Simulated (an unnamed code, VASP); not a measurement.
# Ti2AlN: VASP beside the unnamed code, part 2 of 2

Wanted: the spread between two codes on one cell, functional and k mesh. The structure shown comes from an earlier run, which isn't shown and may have moved the atoms alone.

VASP 6.6.1 and the unnamed code.

So far: Set-up; the unnamed code: elastic constants, PBEsol.

## 3. VASP: elastic constants, PBEsol

Level of this step: PBEsol, no spin polarisation; plane waves and PAW (Ti_sv, Al, N) (VASP).

The same cell, functional, mesh and smearing now go to VASP, with its own data sets.

Lines of VASP's logs that name or quote its potential files are left out.

INCAR reads:

```
SYSTEM = Ti2AlN
PREC = Accurate
ENCUT = 600
EDIFF = 1E-08
NELM = 120
ISMEAR = 1
SIGMA = 0.25
LREAL = .FALSE.
ALGO = Normal
GGA = PS
NBANDS = 40
LASPH = .TRUE.
LORBIT = 11
LWAVE = .FALSE.
LCHARG = .FALSE.
ISIF = 3
IBRION = 6
NFREE = 2
POTIM = 0.015
NSW = 1
GGA_COMPAT = .FALSE.
KPAR = 2
```

POSCAR reads:

```
Ti2AlN
1.0
    2.9637621527      0.0000000000      0.0000000000
   -1.4818810763      2.5666933150      0.0000000000
    0.0000000000      0.0000000000     13.5305476165
Ti Al N
4 2 2
Direct
    0.3333333334      0.6666666668      0.0850920207
    0.6666666668      0.3333333334      0.5850920207
    0.6666666668      0.3333333334      0.9149079793
    0.3333333334      0.6666666668      0.4149079793
    0.3333333334      0.6666666668      0.7500000000
    0.6666666668      0.3333333334      0.2500000000
    0.0000000001      0.0000000001      0.0000000000
    0.0000000001      0.0000000001      0.5000000000
```

KPOINTS reads:

```
Automatic mesh
0
Gamma
9 9 2
0 0 0
```

Potentials, in the order of the species: Ti_sv, Al and N (PBE family, release 64).

Run with:

```bash
mpirun -np 2 vasp_std
```

Numbers of over 12 decimals in the logs are rounded to 6 here.

The log of the run:

```text
[banner, memory and clock lines left out]
running    2 mpi-ranks, on    1 nodes
 distrk:  each k-point on    1 cores,    2 groups
 distr:  one band on    1 cores,    1 groups

 POSCAR found type information on POSCAR TiAlN
 POSCAR found :  3 types and       8 ions
|                                                                             |
|               ----> ADVICE to this user running VASP <----                  |
|                                                                             |
|     You enforced a specific xc type in the INCAR file but a different       |
|     [... a line on the potential file left out ...]
|     I HOPE YOU KNOW WHAT YOU ARE DOING!                                     |
|                                                                             |

 LDA part: xc-table for (Slater+PW92), standard interpolation
 POSCAR, INCAR and KPOINTS ok, starting setup
 FFT: planning ... GRIDC
 FFT: planning ... GRID_SOFT
 FFT: planning ... GRID
 WAVECAR not read
 entering main loop
       N       E                     dE             d eps       ncg     rms          rms(c)
DAV:   1     0.878967409293E+03    0.87897E+03   -0.33658E+04  1920   0.206E+03
DAV:   2     0.608274680941E+02   -0.81814E+03   -0.79391E+03  1920   0.605E+02
DAV:   3    -0.686205247112E+02   -0.12945E+03   -0.12549E+03  2920   0.197E+02
DAV:   4    -0.810381264746E+02   -0.12418E+02   -0.12304E+02  2800   0.598E+01
DAV:   5    -0.818178165823E+02   -0.77969E+00   -0.77820E+00  2984   0.137E+01    0.310E+01
DAV:   6    -0.692609780731E+02    0.12557E+02   -0.95633E+01  2664   0.676E+01    0.996E+00
DAV:   7    -0.690776372861E+02    0.18334E+00   -0.13534E+01  2784   0.199E+01    0.652E+00
DAV:   8    -0.690244863779E+02    0.53151E-01   -0.88988E-01  2760   0.574E+00    0.152E+00
DAV:   9    -0.690173396262E+02    0.71468E-02   -0.22131E-01  2768   0.237E+00    0.977E-01
DAV:  10    -0.690199948121E+02   -0.26552E-02   -0.27161E-02  2608   0.120E+00    0.380E-01
DAV:  11    -0.690205175835E+02   -0.52277E-03   -0.64204E-03  2912   0.522E-01    0.906E-02
DAV:  12    -0.690205967656E+02   -0.79182E-04   -0.62346E-04  2768   0.211E-01    0.314E-02
DAV:  13    -0.690205753266E+02    0.21439E-04   -0.22887E-04  2832   0.903E-02    0.100E-02
DAV:  14    -0.690205747244E+02    0.60229E-06   -0.15152E-05  2496   0.279E-02    0.397E-03
DAV:  15    -0.690205749920E+02   -0.26761E-06   -0.43492E-06  2720   0.128E-02    0.242E-03
DAV:  16    -0.690205749020E+02    0.90014E-07   -0.26026E-07  2456   0.361E-03    0.412E-04
DAV:  17    -0.690205749693E+02   -0.67374E-07   -0.21445E-08  1800   0.886E-04    0.264E-04
DAV:  18    -0.690205749594E+02    0.99435E-08   -0.42220E-09  1472   0.545E-04
   1 F= -.69020575E+02 E0= -.69017633E+02  d E =-.882727E-02
[... from here on, the cycles between the ionic steps are left out ...]
   2 F= -.68997949E+02 E0= -.68995017E+02  d E =-.879787E-02
  19 F= -.69020256E+02 E0= -.69017313E+02  d E =-.882882E-02
  20 F= -.69019534E+02 E0= -.69016600E+02  d E =-.880419E-02
  21 F= -.69019534E+02 E0= -.69016600E+02  d E =-.880425E-02
  22 F= -.69018637E+02 E0= -.69015697E+02  d E =-.882067E-02
  23 F= -.69018637E+02 E0= -.69015697E+02  d E =-.882067E-02
  24 F= -.69018998E+02 E0= -.69016071E+02  d E =-.878111E-02
 Finite differences progress:
  Degree of freedom:  12/ 12
  Displacement:        1/  2
  Total:              23/ 24
 bond charge predicted
       N       E                     dE             d eps       ncg     rms          rms(c)
DAV:   1    -0.690144992306E+02    0.44991E-02   -0.36240E+00  1920   0.695E+00    0.399E-01
DAV:   2    -0.690204909250E+02   -0.59917E-02   -0.63171E-02  2712   0.191E+00    0.478E-01
DAV:   3    -0.690193777666E+02    0.11132E-02   -0.64412E-03  3056   0.872E-01    0.332E-01
DAV:   4    -0.690194020559E+02   -0.24289E-04   -0.34252E-03  2480   0.484E-01    0.191E-01
DAV:   5    -0.690202174063E+02   -0.81535E-03   -0.13381E-02  2584   0.719E-01    0.225E-01
DAV:   6    -0.690192215917E+02    0.99581E-03   -0.71100E-03  2896   0.402E-01    0.103E-01
DAV:   7    -0.690190090740E+02    0.21252E-03   -0.91848E-04  2624   0.366E-01    0.300E-02
DAV:   8    -0.690190005313E+02    0.85427E-05   -0.61445E-05  2704   0.717E-02    0.157E-02
DAV:   9    -0.690189982497E+02    0.22816E-05   -0.14202E-05  3104   0.319E-02    0.429E-03
DAV:  10    -0.690189983554E+02   -0.10570E-06   -0.35106E-06  2992   0.135E-02    0.139E-03
DAV:  11    -0.690189983670E+02   -0.11591E-07   -0.33448E-07  2696   0.442E-03    0.599E-04
DAV:  12    -0.690189983647E+02    0.22856E-08   -0.33992E-08  1872   0.152E-03
  25 F= -.69018998E+02 E0= -.69016071E+02  d E =-.878114E-02
 Finite differences progress:
  Degree of freedom:  12/ 12
  Displacement:        2/  2
  Total:              24/ 24
```

OUTCAR, selected parts (step 3):

```text
ion  position               nearest neighbor table
   1  0.333  0.667  0.085-   7 2.06   7 2.06   7 2.06   6 2.81   6 2.81   6 2.81   3 2.87   3 2.87
                             3 2.87
   2  0.667  0.333  0.585-   8 2.06   8 2.06   8 2.06   5 2.81   5 2.81   5 2.81   4 2.87   4 2.87
                             4 2.87
   3  0.667  0.333  0.915-   7 2.06   7 2.06   7 2.06   5 2.81   5 2.81   5 2.81   1 2.87   1 2.87
                             1 2.87
   4  0.333  0.667  0.415-   8 2.06   8 2.06   8 2.06   6 2.81   6 2.81   6 2.81   2 2.87   2 2.87
                             2 2.87
   5  0.333  0.667  0.750-   2 2.81   3 2.81   2 2.81   3 2.81   2 2.81   3 2.81
   6  0.667  0.333  0.250-   1 2.81   4 2.81   1 2.81   4 2.81   1 2.81   4 2.81
   7  0.000  0.000  0.000-   1 2.06   3 2.06   1 2.06   3 2.06   3 2.06   1 2.06
   8  0.000  0.000  0.500-   2 2.06   4 2.06   4 2.06   2 2.06   2 2.06   4 2.06

  LATTYP: Found a hexagonal cell.
 ALAT       =     2.9637621527
 C/A-ratio  =     4.5653284303

 Subroutine GETGRP returns: Found 24 space group operations
 (whereof 12 operations were pure point group operations)

The static configuration has the point symmetry D_3d.
 The point group associated with its full space group is D_6h.

 Found     24 irreducible k-points:

   k-points           NKPTS =     24   k-points in BZ     NKDIM =     24   number of bands    NBANDS=     40

   dimension x,y,z NGX =    24 NGY =   24 NGZ =  108
   dimension x,y,z NGXF=    48 NGYF=   48 NGZF=  216

   ENCUT  =  600.0 eV  44.10 Ry    6.64 a.u.   5.92  5.92 27.02*2*pi/ulx,y,z

   NELECT =      64.0000    total number of electrons

 k-points in reciprocal lattice and weights: Automatic mesh
   0.00000000  0.00000000  0.00000000       0.006
   0.11111111  0.00000000  0.00000000       0.037
   0.22222222  0.00000000  0.00000000       0.037
   0.33333333  0.00000000  0.00000000       0.037
   0.44444444  0.00000000  0.00000000       0.037
   0.11111111  0.11111111  0.00000000       0.037
   0.22222222  0.11111111  0.00000000       0.074
   0.33333333  0.11111111  0.00000000       0.074
   0.44444444  0.11111111  0.00000000       0.037
[...]
0.33333333  0.22222222  0.50000000       0.074
   0.33333333  0.33333333  0.50000000       0.012

 average (electrostatic) potential at core
       1 -71.4104       2 -71.4115       3 -71.4104       4 -71.4090       5 -70.2124
       6 -70.2046       7 -60.3970       8 -60.3965

 E-fermi :   9.1857

 k-point     1 :       0.0000    0.0000    0.0000
  band No.  band energies     occupation
    ...
     26       4.7648      2.00000
     27       6.0124      2.00000
     28       7.0992      2.00000
     29       8.6737      2.01366
     30       9.2098      0.83731
     31       9.6474     -0.02538
     32       9.6474     -0.02538
     33       9.6648     -0.02075
     34       9.6648     -0.02075
     35      10.6776     -0.00000
    ...

 k-point     2 :       0.1111    0.0000    0.0000
  band No.  band energies     occupation
    ...
     27       6.4016      2.00000
     28       7.0772      2.00000
     29       8.7494      2.03328
     30       9.1485      1.24848
     31       9.1643      1.14378
     32       9.3672      0.06257
     33       9.8322     -0.00156
     34       9.8564     -0.00098
     35      10.0826     -0.00000
     36      10.4616     -0.00000
    ...

 k-point     3 :       0.2222    0.0000    0.0000
  band No.  band energies     occupation
    ...
     27       6.7840      2.00000
     28       7.2564      2.00000
     29       8.1938      2.00000
     30       8.3346      2.00002
     31       8.9183      2.06181
     32       9.3683      0.05990
     33       9.7379     -0.00769
     34      10.2188     -0.00000
     35      10.2722     -0.00000
     36      10.2828     -0.00000
    ...

   1 f  =   18.532311 THz   116.441946 2PiTHz  618.171366 cm-1    76.643447 meV
             X         Y         Z           dx          dy          dz
      0.000000  1.711129  1.151342    -0.139967   -0.108115    0.000000
      1.481881  0.855564  7.916615    -0.139967   -0.108115    0.000000
      1.481881  0.855564 12.379206    -0.139967   -0.108115   -0.000000
      0.000000  1.711129  5.613932    -0.139967   -0.108115   -0.000000
      0.000000  1.711129 10.147911    -0.004137   -0.003195    0.000000
      1.481881  0.855564  3.382637    -0.004137   -0.003195    0.000000
      0.000000  0.000000  0.000000     0.523409    0.404298   -0.000000
      0.000000  0.000000  6.765274     0.523409    0.404298    0.000000

   2 f  =   18.532311 THz   116.441946 2PiTHz  618.171366 cm-1    76.643447 meV
             X         Y         Z           dx          dy          dz
      0.000000  1.711129  1.151342     0.108115   -0.139967    0.000000
      1.481881  0.855564  7.916615     0.108115   -0.139967   -0.000000
      1.481881  0.855564 12.379206     0.108115   -0.139967   -0.000000
      0.000000  1.711129  5.613932     0.108115   -0.139967    0.000000
      0.000000  1.711129 10.147911     0.003195   -0.004137    0.000000
      1.481881  0.855564  3.382637     0.003195   -0.004137    0.000000
      0.000000  0.000000  0.000000    -0.404298    0.523409   -0.000000
      0.000000  0.000000  6.765274    -0.404298    0.523409    0.000000

   3 f  =   18.462030 THz   116.000359 2PiTHz  615.827050 cm-1    76.352789 meV
             X         Y         Z           dx          dy          dz
      0.000000  1.711129  1.151342     0.139070    0.107423   -0.000000
      1.481881  0.855564  7.916615    -0.139070   -0.107423    0.000000
      1.481881  0.855564 12.379206     0.139070    0.107423    0.000000
      0.000000  1.711129  5.613932    -0.139070   -0.107423   -0.000000
      0.000000  1.711129 10.147911     0.000000    0.000000    0.000000
      1.481881  0.855564  3.382637     0.000000   -0.000000    0.000000
      0.000000  0.000000  0.000000    -0.523902   -0.404681    0.000000
      0.000000  0.000000  6.765274     0.523902    0.404681    0.000000

   4 f  =   18.462030 THz   116.000359 2PiTHz  615.827050 cm-1    76.352789 meV
             X         Y         Z           dx          dy          dz
      0.000000  1.711129  1.151342    -0.107423    0.139070    0.000000
      1.481881  0.855564  7.916615     0.107423   -0.139070   -0.000000
      1.481881  0.855564 12.379206    -0.107423    0.139070   -0.000000
      0.000000  1.711129  5.613932     0.107423   -0.139070    0.000000
      0.000000  1.711129 10.147911    -0.000000   -0.000000    0.000000
      1.481881  0.855564  3.382637    -0.000000   -0.000000   -0.000000
      0.000000  0.000000  0.000000     0.404681   -0.523902    0.000000
      0.000000  0.000000  6.765274    -0.404681    0.523902    0.000000

   5 f  =   16.654792 THz   104.645146 2PiTHz  555.544071 cm-1    68.878655 meV
             X         Y         Z           dx          dy          dz
      0.000000  1.711129  1.151342     0.000000   -0.000000   -0.181084
      1.481881  0.855564  7.916615    -0.000000    0.000000   -0.181084
      1.481881  0.855564 12.379206     0.000000   -0.000000   -0.181084
      0.000000  1.711129  5.613932    -0.000000    0.000000   -0.181084
      0.000000  1.711129 10.147911    -0.000000   -0.000000    0.007756
      1.481881  0.855564  3.382637    -0.000000   -0.000000    0.007756
      0.000000  0.000000  0.000000    -0.000000    0.000000    0.659058
      0.000000  0.000000  6.765274     0.000000   -0.000000    0.659058

   6 f  =   16.638786 THz   104.544576 2PiTHz  555.010161 cm-1    68.812459 meV
             X         Y         Z           dx          dy          dz
      0.000000  1.711129  1.151342     0.000000   -0.000000   -0.176795
      1.481881  0.855564  7.916615    -0.000000   -0.000000    0.176795
      1.481881  0.855564 12.379206     0.000000   -0.000000   -0.176795
      0.000000  1.711129  5.613932    -0.000000   -0.000000    0.176795
      0.000000  1.711129 10.147911    -0.000000   -0.000000    0.000000
      1.481881  0.855564  3.382637    -0.000000   -0.000000    0.000000
      0.000000  0.000000  0.000000    -0.000000    0.000000    0.661428
      0.000000  0.000000  6.765274     0.000000    0.000000   -0.661428

   7 f  =   11.319266 THz    71.121046 2PiTHz  377.570074 cm-1    46.812702 meV
             X         Y         Z           dx          dy          dz
      0.000000  1.711129  1.151342    -0.000000   -0.000000   -0.407822
      1.481881  0.855564  7.916615     0.000000   -0.000000    0.407822
      1.481881  0.855564 12.379206    -0.000000   -0.000000    0.407822
      0.000000  1.711129  5.613932     0.000000    0.000000   -0.407822
      0.000000  1.711129 10.147911    -0.000000   -0.000000   -0.409099
      1.481881  0.855564  3.382637     0.000000    0.000000    0.409099
      0.000000  0.000000  0.000000    -0.000000   -0.000000    0.000000
      0.000000  0.000000  6.765274    -0.000000    0.000000   -0.000000

   8 f  =   11.008293 THz    69.167142 2PiTHz  367.197116 cm-1    45.526620 meV
             X         Y         Z           dx          dy          dz
      0.000000  1.711129  1.151342    -0.000000    0.000000    0.500000
      1.481881  0.855564  7.916615     0.000000   -0.000000    0.500000
      1.481881  0.855564 12.379206    -0.000000   -0.000000   -0.500000
      0.000000  1.711129  5.613932     0.000000    0.000000   -0.500000
      0.000000  1.711129 10.147911     0.000000   -0.000000   -0.000000
      1.481881  0.855564  3.382637    -0.000000   -0.000000    0.000000
      0.000000  0.000000  0.000000     0.000000   -0.000000   -0.000000
      0.000000  0.000000  6.765274    -0.000000   -0.000000    0.000000

   9 f  =   10.381900 THz    65.231404 2PiTHz  346.302923 cm-1    42.936071 meV
             X         Y         Z           dx          dy          dz
      0.000000  1.711129  1.151342    -0.000000    0.000000    0.205296
      1.481881  0.855564  7.916615    -0.000000    0.000000    0.205296
      1.481881  0.855564 12.379206     0.000000   -0.000000    0.205296
      0.000000  1.711129  5.613932    -0.000000   -0.000000    0.205296
      0.000000  1.711129 10.147911     0.000000    0.000000   -0.633437
      1.481881  0.855564  3.382637     0.000000    0.000000   -0.633437
      0.000000  0.000000  0.000000    -0.000000    0.000000    0.120269
      0.000000  0.000000  6.765274     0.000000    0.000000    0.120269

  10 f  =    7.574802 THz    47.593886 2PiTHz  252.668207 cm-1    31.326851 meV
             X         Y         Z           dx          dy          dz
      0.000000  1.711129  1.151342     0.000000   -0.000000   -0.289277
      1.481881  0.855564  7.916615     0.000000    0.000000    0.289277
      1.481881  0.855564 12.379206    -0.000000    0.000000    0.289277
      0.000000  1.711129  5.613932     0.000000   -0.000000   -0.289277
      0.000000  1.711129 10.147911     0.000000   -0.000000    0.576748
      1.481881  0.855564  3.382637    -0.000000    0.000000   -0.576748
      0.000000  0.000000  0.000000     0.000000    0.000000    0.000000
      0.000000  0.000000  6.765274    -0.000000    0.000000   -0.000000

  11 f  =    7.209635 THz    45.299474 2PiTHz  240.487542 cm-1    29.816642 meV
             X         Y         Z           dx          dy          dz
      0.000000  1.711129  1.151342    -0.362348   -0.279895    0.000000
      1.481881  0.855564  7.916615     0.362348    0.279895    0.000000
      1.481881  0.855564 12.379206     0.362348    0.279895   -0.000000
      0.000000  1.711129  5.613932    -0.362348   -0.279895   -0.000000
    [... 145 further lines ...]
      0.000000  0.000000  0.000000    -0.069856   -0.215143   -0.000000
      0.000000  0.000000  6.765274    -0.069856   -0.215143   -0.000000

 ELASTIC MODULI CONTR FROM IONIC RELAXATION (kBar)
 Direction    XX          YY          ZZ          XY          YZ          ZX
 --------------------------------------------------------------------------------
 XX        -275.1672    -57.2211   -242.4152     -0.0000      0.0000      0.0000
 YY         -57.2211   -275.1672   -242.4152     -0.0000      0.0000     -0.0000
 ZZ        -242.4152   -242.4152   -353.5934     -0.0000      0.0000      0.0000
 XY          -0.0000     -0.0000     -0.0000   -108.9731     -0.0000     -0.0000
 YZ           0.0000      0.0000      0.0000     -0.0000   -146.7335     -0.0000
 ZX           0.0000     -0.0000      0.0000     -0.0000     -0.0000   -146.7335
 --------------------------------------------------------------------------------

 TOTAL ELASTIC MODULI (kBar)
 Direction    XX          YY          ZZ          XY          YZ          ZX
 --------------------------------------------------------------------------------
 XX        3232.9330    794.2350    943.9425      0.0000      0.0000      0.0000
 YY         794.2350   3232.9330    943.9425      0.0000      0.0000     -0.0000
 ZZ         943.9425    943.9425   3028.7545      0.0000      0.0000      0.0000
 XY           0.0000      0.0000      0.0000   1219.3490     -0.0000     -0.0000
 YZ           0.0000      0.0000      0.0000     -0.0000   1335.1751      0.0000
 ZX           0.0000     -0.0000      0.0000     -0.0000      0.0000   1335.1753
 --------------------------------------------------------------------------------

 total charge
# of ion       s       p       d       tot
------------------------------------------
    1        2.193   6.215   2.008  10.415
    2        2.193   6.215   2.008  10.415
    3        2.193   6.215   2.008  10.415
    4        2.193   6.215   2.008  10.415
    5        0.428   0.383   0.000   0.810
    6        0.428   0.383   0.000   0.810
    7        1.249   2.491   0.000   3.740
    8        1.249   2.491   0.000   3.740
--------------------------------------------------
tot         12.125  30.606   8.031  50.762

[... 2 further parts left out ...]
```

Levels, forces or a CONTCAR printed for this step are those of its last displaced cell, not of the structure at rest.

## 4. Comparison

Known differences besides the potentials themselves: the cutoff is 420 eV in the unnamed code and 600 eV in VASP; the unnamed code makes its cores anew for this functional, VASP keeps those of its PBE data sets; VASP takes each elastic constant from one size of strain, the unnamed code from those that its log lists. Total energies have different zeros and are not compared.

The two programs side by side:

| quantity | unnamed code | VASP | difference |
| --- | --- | --- | --- |
| C11 (GPa) | 324.6 | 323.3 | +0.40 % |
| C22 (GPa) | 324.6 | 323.3 | +0.40 % |
| C33 (GPa) | 303.9 | 302.9 | +0.33 % |
| C12 (GPa) | 79.8 | 79.4 | +0.42 % |
| C13 (GPa) | 94.8 | 94.4 | +0.38 % |
| C23 (GPa) | 94.8 | 94.4 | +0.38 % |
| C44 (GPa) | 133.7 | 133.5 | +0.12 % |
| C55 (GPa) | 133.7 | 133.5 | +0.12 % |
| C66 (GPa) | 122.4 | 121.9 | +0.40 % |

## 5. Summary of results

| Item | Value |
| --- | --- |
| difference in C12 (elastic constants, PBEsol) | 0.42 % |

In words: The difference in C12 is 0.42 % (elastic constants, PBEsol), within the 5 % picked in this series as the mark of a large difference. Such differences can come from data sets, numerical settings and the points named under the comparisons, not from the functional's error against experiment.

[Lines on the potential files, build, host, timing and source positions are cut from VASP's logs without a mark.]

[Logs are printed without paths, hosts, clocks, repeated set-up lines and the standing remarks that a program may print on its own settings, such as how far it seeks lower states.]

[Hosts, paths, dates, database ids (printed as entryN), source tags and the programs' standing remarks are cut or masked in the printed files.]

[VASP runs that did not converge can be left out without a line of their own.]
